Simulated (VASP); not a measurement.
# TlSn (P4/mmm) in VASP: notebook, part 2 of 2

VASP 6.6.1. Earlier steps stand in the parts before.

**3. Single point, r2SCAN**

Contents of POSCAR:

```
TlSn
1.0
    3.2819926104      0.0000000000      0.0000000000
    0.0000000000      3.2819926104      0.0000000000
    0.0000000000      0.0000000000      5.5323994209
Tl Sn
1 1
Direct
    0.0000000000      0.0000000000      0.0000000000
    0.5000000000      0.5000000000      0.5000000000
```

Contents of INCAR.step1:

```
ALGO     = Normal         # electronic algorithm
EDIFF    = 1E-4           # SCF threshold, eV
ENCUT    = 520            # plane-wave cutoff, eV
GGA      = PE             # functional
ISMEAR   = 0              # smearing method
LASPH    = True           # aspherical terms in the spheres
LCHARG   = False          # write CHGCAR
LREAL    = False          # projectors in reciprocal space
LWAVE    = True           # write WAVECAR
NBANDS   = 20             # bands
NELM     = 80             # most SCF steps
PREC     = Accurate       # precision mode
SIGMA    = 0.1            # smearing width, eV
```

Contents of INCAR.step2:

```
ALGO     = Normal         # electronic algorithm
EDIFF    = 1E-7           # SCF threshold, eV
ENCUT    = 520            # plane-wave cutoff, eV
ISIF     = 2              # what is computed and relaxed
ISMEAR   = 0              # smearing method
ISTART   = 1            
LASPH    = True           # aspherical terms in the spheres
LCHARG   = True           # write CHGCAR
LELF     = True           # ELF
LMIXTAU  = True         
LREAL    = False          # projectors in reciprocal space
LVHAR    = True         
LWAVE    = False          # write WAVECAR
METAGGA  = R2SCAN         # meta-GGA
NBANDS   = 20             # bands
NELM     = 80             # most SCF steps
PREC     = Accurate       # precision mode
SIGMA    = 0.1            # smearing width, eV
```

Contents of KPOINTS:

```
k-points
0
Gamma
  12 12 10
```

Potentials or basis: VASP PAW PBE potentials, release 64 (Tl_d, Sn_d).

Launch:

```console
$ cat potpaw_PBE.64/Tl_d/POTCAR potpaw_PBE.64/Sn_d/POTCAR > POTCAR
$ cp INCAR.step1 INCAR
$ mpirun -np 1 vasp_std > vasp.out
$ cp INCAR.step2 INCAR
$ mpirun -np 1 vasp_std > vasp.out
```

OUTCAR:

```text
EDIFF = 1E-7
   ENCUT = 520
   ISIF = 2
   ISMEAR = 0
   ISTART = 1
   LASPH = True
   LREAL = False
   METAGGA = R2SCAN
   NELM = 80
   PREC = Accurate

 ion  position               nearest neighbor table
   1  0.000  0.000  0.000-   2 3.61   2 3.61   2 3.61   2 3.61   2 3.61   2 3.61   2 3.61   2 3.61

   2  0.500  0.500  0.500-   1 3.61   1 3.61   1 3.61   1 3.61   1 3.61   1 3.61   1 3.61   1 3.61

  LATTYP: Found a simple tetragonal cell.
 ALAT       =     3.2819926104
 C/A-ratio  =     1.6856830827

  Lattice vectors:

 A1 = (   3.2819926104,   0.0000000000,   0.0000000000)
 A2 = (   0.0000000000,   3.2819926104,   0.0000000000)
 A3 = (   0.0000000000,   0.0000000000,   5.5323994209)

Analysis of symmetry for initial positions (statically):
=====================================================================
 Subroutine PRICEL returns:
 Original cell was already a primitive cell.

 Routine SETGRP: Setting up the symmetry group for a
 simple tetragonal supercell.

 Subroutine GETGRP returns: Found 16 space group operations
 (whereof 16 operations were pure point group operations)
 out of a pool of 16 trial point group operations.

The static configuration has the point symmetry D_4h.

Analysis of symmetry for dynamics (positions and initial velocities):
=====================================================================
 Subroutine PRICEL returns:
 Original cell was already a primitive cell.

 Routine SETGRP: Setting up the symmetry group for a
 simple tetragonal supercell.

 Subroutine GETGRP returns: Found 16 space group operations
 (whereof 16 operations were pure point group operations)
 out of a pool of 16 trial point group operations.

The dynamic configuration has the point symmetry D_4h.

 Subroutine INISYM returns: Found 16 space group operations
 (whereof 16 operations are pure point group operations),
 and found     1 'primitive' translations

----------------------------------------------------------------------------------------

                                     Primitive cell

  volume of cell :      59.5921

  direct lattice vectors                    reciprocal lattice vectors
     3.281992610  0.000000000  0.000000000     0.304692947  0.000000000  0.000000000
     0.000000000  3.281992610  0.000000000     0.000000000  0.304692947  0.000000000
     0.000000000  0.000000000  5.532399421     0.000000000  0.000000000  0.180753399

  length of vectors
     3.281992610  3.281992610  5.532399421     0.304692947  0.304692947  0.180753399

  position of ions in fractional coordinates (direct lattice)
     0.000000000  0.000000000  0.000000000
     0.500000000  0.500000000  0.500000000

  ion indices of the primitive-cell ions
   primitive index   ion index
                 1           1
                 2           2

----------------------------------------------------------------------------------------

 KPOINTS: k-points

Automatic generation of k-mesh.
 Grid dimensions read from file:
 generate k-points for:   12   12   10

 Generating k-lattice:

  Cartesian coordinates                     Fractional coordinates (reciprocal lattice)
     0.025391079  0.000000000  0.000000000     0.083333333  0.000000000  0.000000000
     0.000000000  0.025391079  0.000000000     0.000000000  0.083333333  0.000000000
     0.000000000  0.000000000  0.018075340     0.000000000  0.000000000  0.100000000

  Length of vectors
     0.025391079  0.025391079  0.018075340

  Shift w.r.t. Gamma in fractional coordinates (k-lattice)
     0.000000000  0.000000000  0.000000000

 Subroutine IBZKPT returns following result:
 ===========================================

 Found    168 irreducible k-points:

 Following reciprocal coordinates:
            Coordinates               Weight
  0.000000  0.000000  0.000000      1.000000
  0.083333  0.000000  0.000000      4.000000
  0.166667  0.000000  0.000000      4.000000
  0.250000  0.000000  0.000000      4.000000
  0.333333  0.000000  0.000000      4.000000
  0.416667  0.000000  0.000000      4.000000
[... 16 lines left out ...]
  0.333333  0.333333  0.000000      4.000000
  0.416667  0.333333  0.000000      8.000000
 [... further k-points ...]
   k-points           NKPTS =    168   k-points in BZ     NKDIM =    168   number of bands    NBANDS=     20
   number of dos      NEDOS =    301   number of ions     NIONS =      2
   total plane-waves  NPLWV =  24192
   dimension x,y,z NGX =    24 NGY =   24 NGZ =   42
   dimension x,y,z NGXF=    48 NGYF=   48 NGZF=   84
   ions per type =               1   1
   NGX,Y,Z   is equivalent  to a cutoff of  12.16, 12.16, 12.62 a.u.
   NGXF,Y,Z  is equivalent  to a cutoff of  24.31, 24.31, 25.24 a.u.
 SYSTEM =  unknown system
   PREC   = accura    normal or accurate (medium, high low for compatibility)
   ISTART =      1    job   : 0-new  1-cont  2-samecut
   ICHARG =      0    charge: 1-file 2-atom 10-const
   ISPIN  =      1    spin polarized calculation?
   LNONCOLLINEAR =      F non collinear calculations
   LSORBIT =      F    spin-orbit coupling
   LASPH  =      T    aspherical Exc in radial PAW
   ENCUT  =  520.0 eV  38.22 Ry    6.18 a.u.   6.10  6.10 10.29*2*pi/ulx,y,z
   NELM   =     80;   NELMIN=  2; NELMDL=  0     # of ELM steps
   EDIFF  = 0.1E-06   stopping-criterion for ELM
   LREAL  =      F    real-space projection
   EDIFFG = 0.1E-05   stopping-criterion for IOM
   NSW    =      0    number of steps for IOM
   IBRION =     -1    ionic relax: 0-MD 1-quasi-New 2-CG
   NFREE  =      0    steps in history (QN), initial steepest desc. (CG)
   ISIF   =      2    stress and relaxation
   ISYM   =      2    0-nonsym 1-usesym 2-fastsym
   POTIM  = 0.5000    time-step for ionic-motion
   TEBEG  =    0.0;   TEEND  =   0.0 temperature during run
   PSTRESS=    0.0 pullay stress
   NELECT =      27.0000    total number of electrons
   NUPDOWN=      -1.0000    fix difference up-down
   EMIN   =  10.00;   EMAX   =-10.00  energy-range for DOS
   EFERMI =   0.00;   METHOD = LEGACY
   ISMEAR =     0;   SIGMA  =   0.10  broadening in eV -4-tet -1-fermi 0-gaus
   EFERMI_NEDOS =   21; number of points for ismear=-14 and -15
   IALGO  =     38    algorithm
   IMIX   =      4    mixing-type and parameters
     AMIX     =   0.40;   BMIX     =  1.00
     AMIX_MAG =   1.60;   BMIX_MAG =  1.00
  volume/ion in A,a.u.               =      29.80       201.07
  Fermi-wavevector in a.u.,A,eV,Ry     =   1.257380  2.376103 21.510868  1.581004
  Thomas-Fermi vector in A             =   2.391042
   LORBIT       =      0    0 simple, 1 ext, 2 COOP (PROOUT), +10 PAW based schemes
   METAGGA = R2SCAN    functional components
   LHFCALC =     F    Hartree Fock is set to
   AEXX    =    0.0000 exact exchange contribution
   IVDW    =     0    specifies the selected vdW correction
   LEPSILON=     F    determine dielectric tensor
   LRPA    =     F    only Hartree local field effects (RPA)
 non-spin polarized calculation
 Gauss-broadening in eV      SIGMA  =   0.10
  energy-cutoff  :      520.00
  volume of cell :       59.59
 maximum number of plane-waves:      1632
   NGX = 13   NGY = 13   NGZ = 21

 number of electron      26.9999988 magnetization

 Free energy of the ion-electron system (eV)
  ---------------------------------------------------
  ext. energy  EPLUGINS =         0.00000000
  ---------------------------------------------------
  free energy    TOTEN  =       -77.65950768 eV

  energy without entropy =      -77.65483578  energy(sigma->0) =      -77.65717173

 E-fermi :   6.5120     XC(G=0): -10.6618

 val. band max:        6.5023337018   @ k =   0.2500   0.1667   0.0000
 cond. band min:       6.5194162487   @ k =   0.2500   0.2500   0.0000
 fundamental gap:      0.0170825469
 Fermi energy:         6.5120180077

 k-point     1 :       0.0000    0.0000    0.0000
  band No.  band energies     occupation
      1     -15.7083      2.00000
      2     -15.6374      2.00000
      3     -15.5385      2.00000
      4     -15.5385      2.00000
      5     -15.4842      2.00000
      6      -5.9608      2.00000
[... 12 lines left out ...]
     19      15.7028      0.00000
     20      15.7028      0.00000

 k-point     2 :       0.0833    0.0000    0.0000
  band No.  band energies     occupation
      1     -15.6992      2.00000
      2     -15.6330      2.00000
      3     -15.5433      2.00000
      4     -15.5382      2.00000
      5     -15.4881      2.00000
      6      -5.9326      2.00000
[... 498 lines left out ...]
 k-point    24 :       0.4167    0.3333    0.0000
  band No.  band energies     occupation
      1     -15.5978      2.00000
      2     -15.5944      2.00000
      3     -15.5839      2.00000
      4     -15.5460      2.00000
      5     -15.4527      2.00000
      6      -5.6454      2.00000
[... 12 lines left out ...]
     19      13.4989      0.00000
     20      14.3392      0.00000

 [... further k-points ...]
[... 5 lines left out ...]
  --------------------------------------------------------------------------------------
  -------------------------------------------------------------------------------------
  Total       -0.4043342     -0.4043342     -0.3832445      0.0000000      0.0000000     -0.0000000
  in kB      -10.8708208    -10.8708208    -10.3038077      0.0000000      0.0000000     -0.0000000
  external PRESSURE =     -10.6818164 kB  Pullay stress =       0.0000000 kB

 VOLUME and BASIS-vectors are now :
 -----------------------------------------------------------------------------
  energy-cutoff  :      520.00
  volume of cell :       59.59
      direct lattice vectors                 reciprocal lattice vectors
     3.281992610  0.000000000  0.000000000     0.304692947  0.000000000  0.000000000
     0.000000000  3.281992610  0.000000000     0.000000000  0.304692947  0.000000000
     0.000000000  0.000000000  5.532399421     0.000000000  0.000000000  0.180753399

 POSITION                                       TOTAL-FORCE (eV/Angst)
 -----------------------------------------------------------------------------------
      0.00000      0.00000      0.00000         0.000000      0.000000      0.000000
      1.64100      1.64100      2.76620         0.000000      0.000000      0.000000
 -----------------------------------------------------------------------------------
    total drift:                                0.000000      0.000000     -0.000000

  FREE ENERGIE OF THE ION-ELECTRON SYSTEM (eV)
  ---------------------------------------------------
  free  energy   TOTEN  =       -77.6595076816 eV

  energy  without entropy=      -77.6548357781  energy(sigma->0) =      -77.65717173
```

It took 2.6 min on 1 thread of Intel Xeon 6975P-C (Granite Rapids), shared host; peak memory 0.33 GiB.

What came out:

- Free energy: -77.6595 eV
- Pressure: -1.1 GPa
- Band gap on the k mesh: zero (an odd number of electrons rules out a gap without spin polarisation)

Levels at points of the mesh, in eV from the Fermi level:
```
           k point  band 12  band 13  band 14  band 15  band 16  band 17
(0.00, 0.00, 0.00)    -6.05    -3.43     4.46     4.46     8.30     8.37
(0.50, 0.00, 0.00)    -6.37    -1.62    -0.54     0.43     1.27     7.30
(0.50, 0.50, 0.00)    -3.15    -2.25    -2.25     2.14     2.14     2.22
(0.00, 0.00, 0.50)    -8.85     1.65     2.83     5.29     5.29     7.18
(0.50, 0.00, 0.50)    -5.70    -3.96    -3.21     4.53     5.58     7.30
(0.50, 0.50, 0.50)    -3.00    -1.33    -1.33     0.21     0.21     1.63
```

Caveat: the PAW data sets were made with another functional, which shifts forces and pressure a little; spin-orbit coupling is left out, which moves the levels of the heavy elements.

The gap in the log of VASP goes by the Fermi energy; the results here count the filled bands.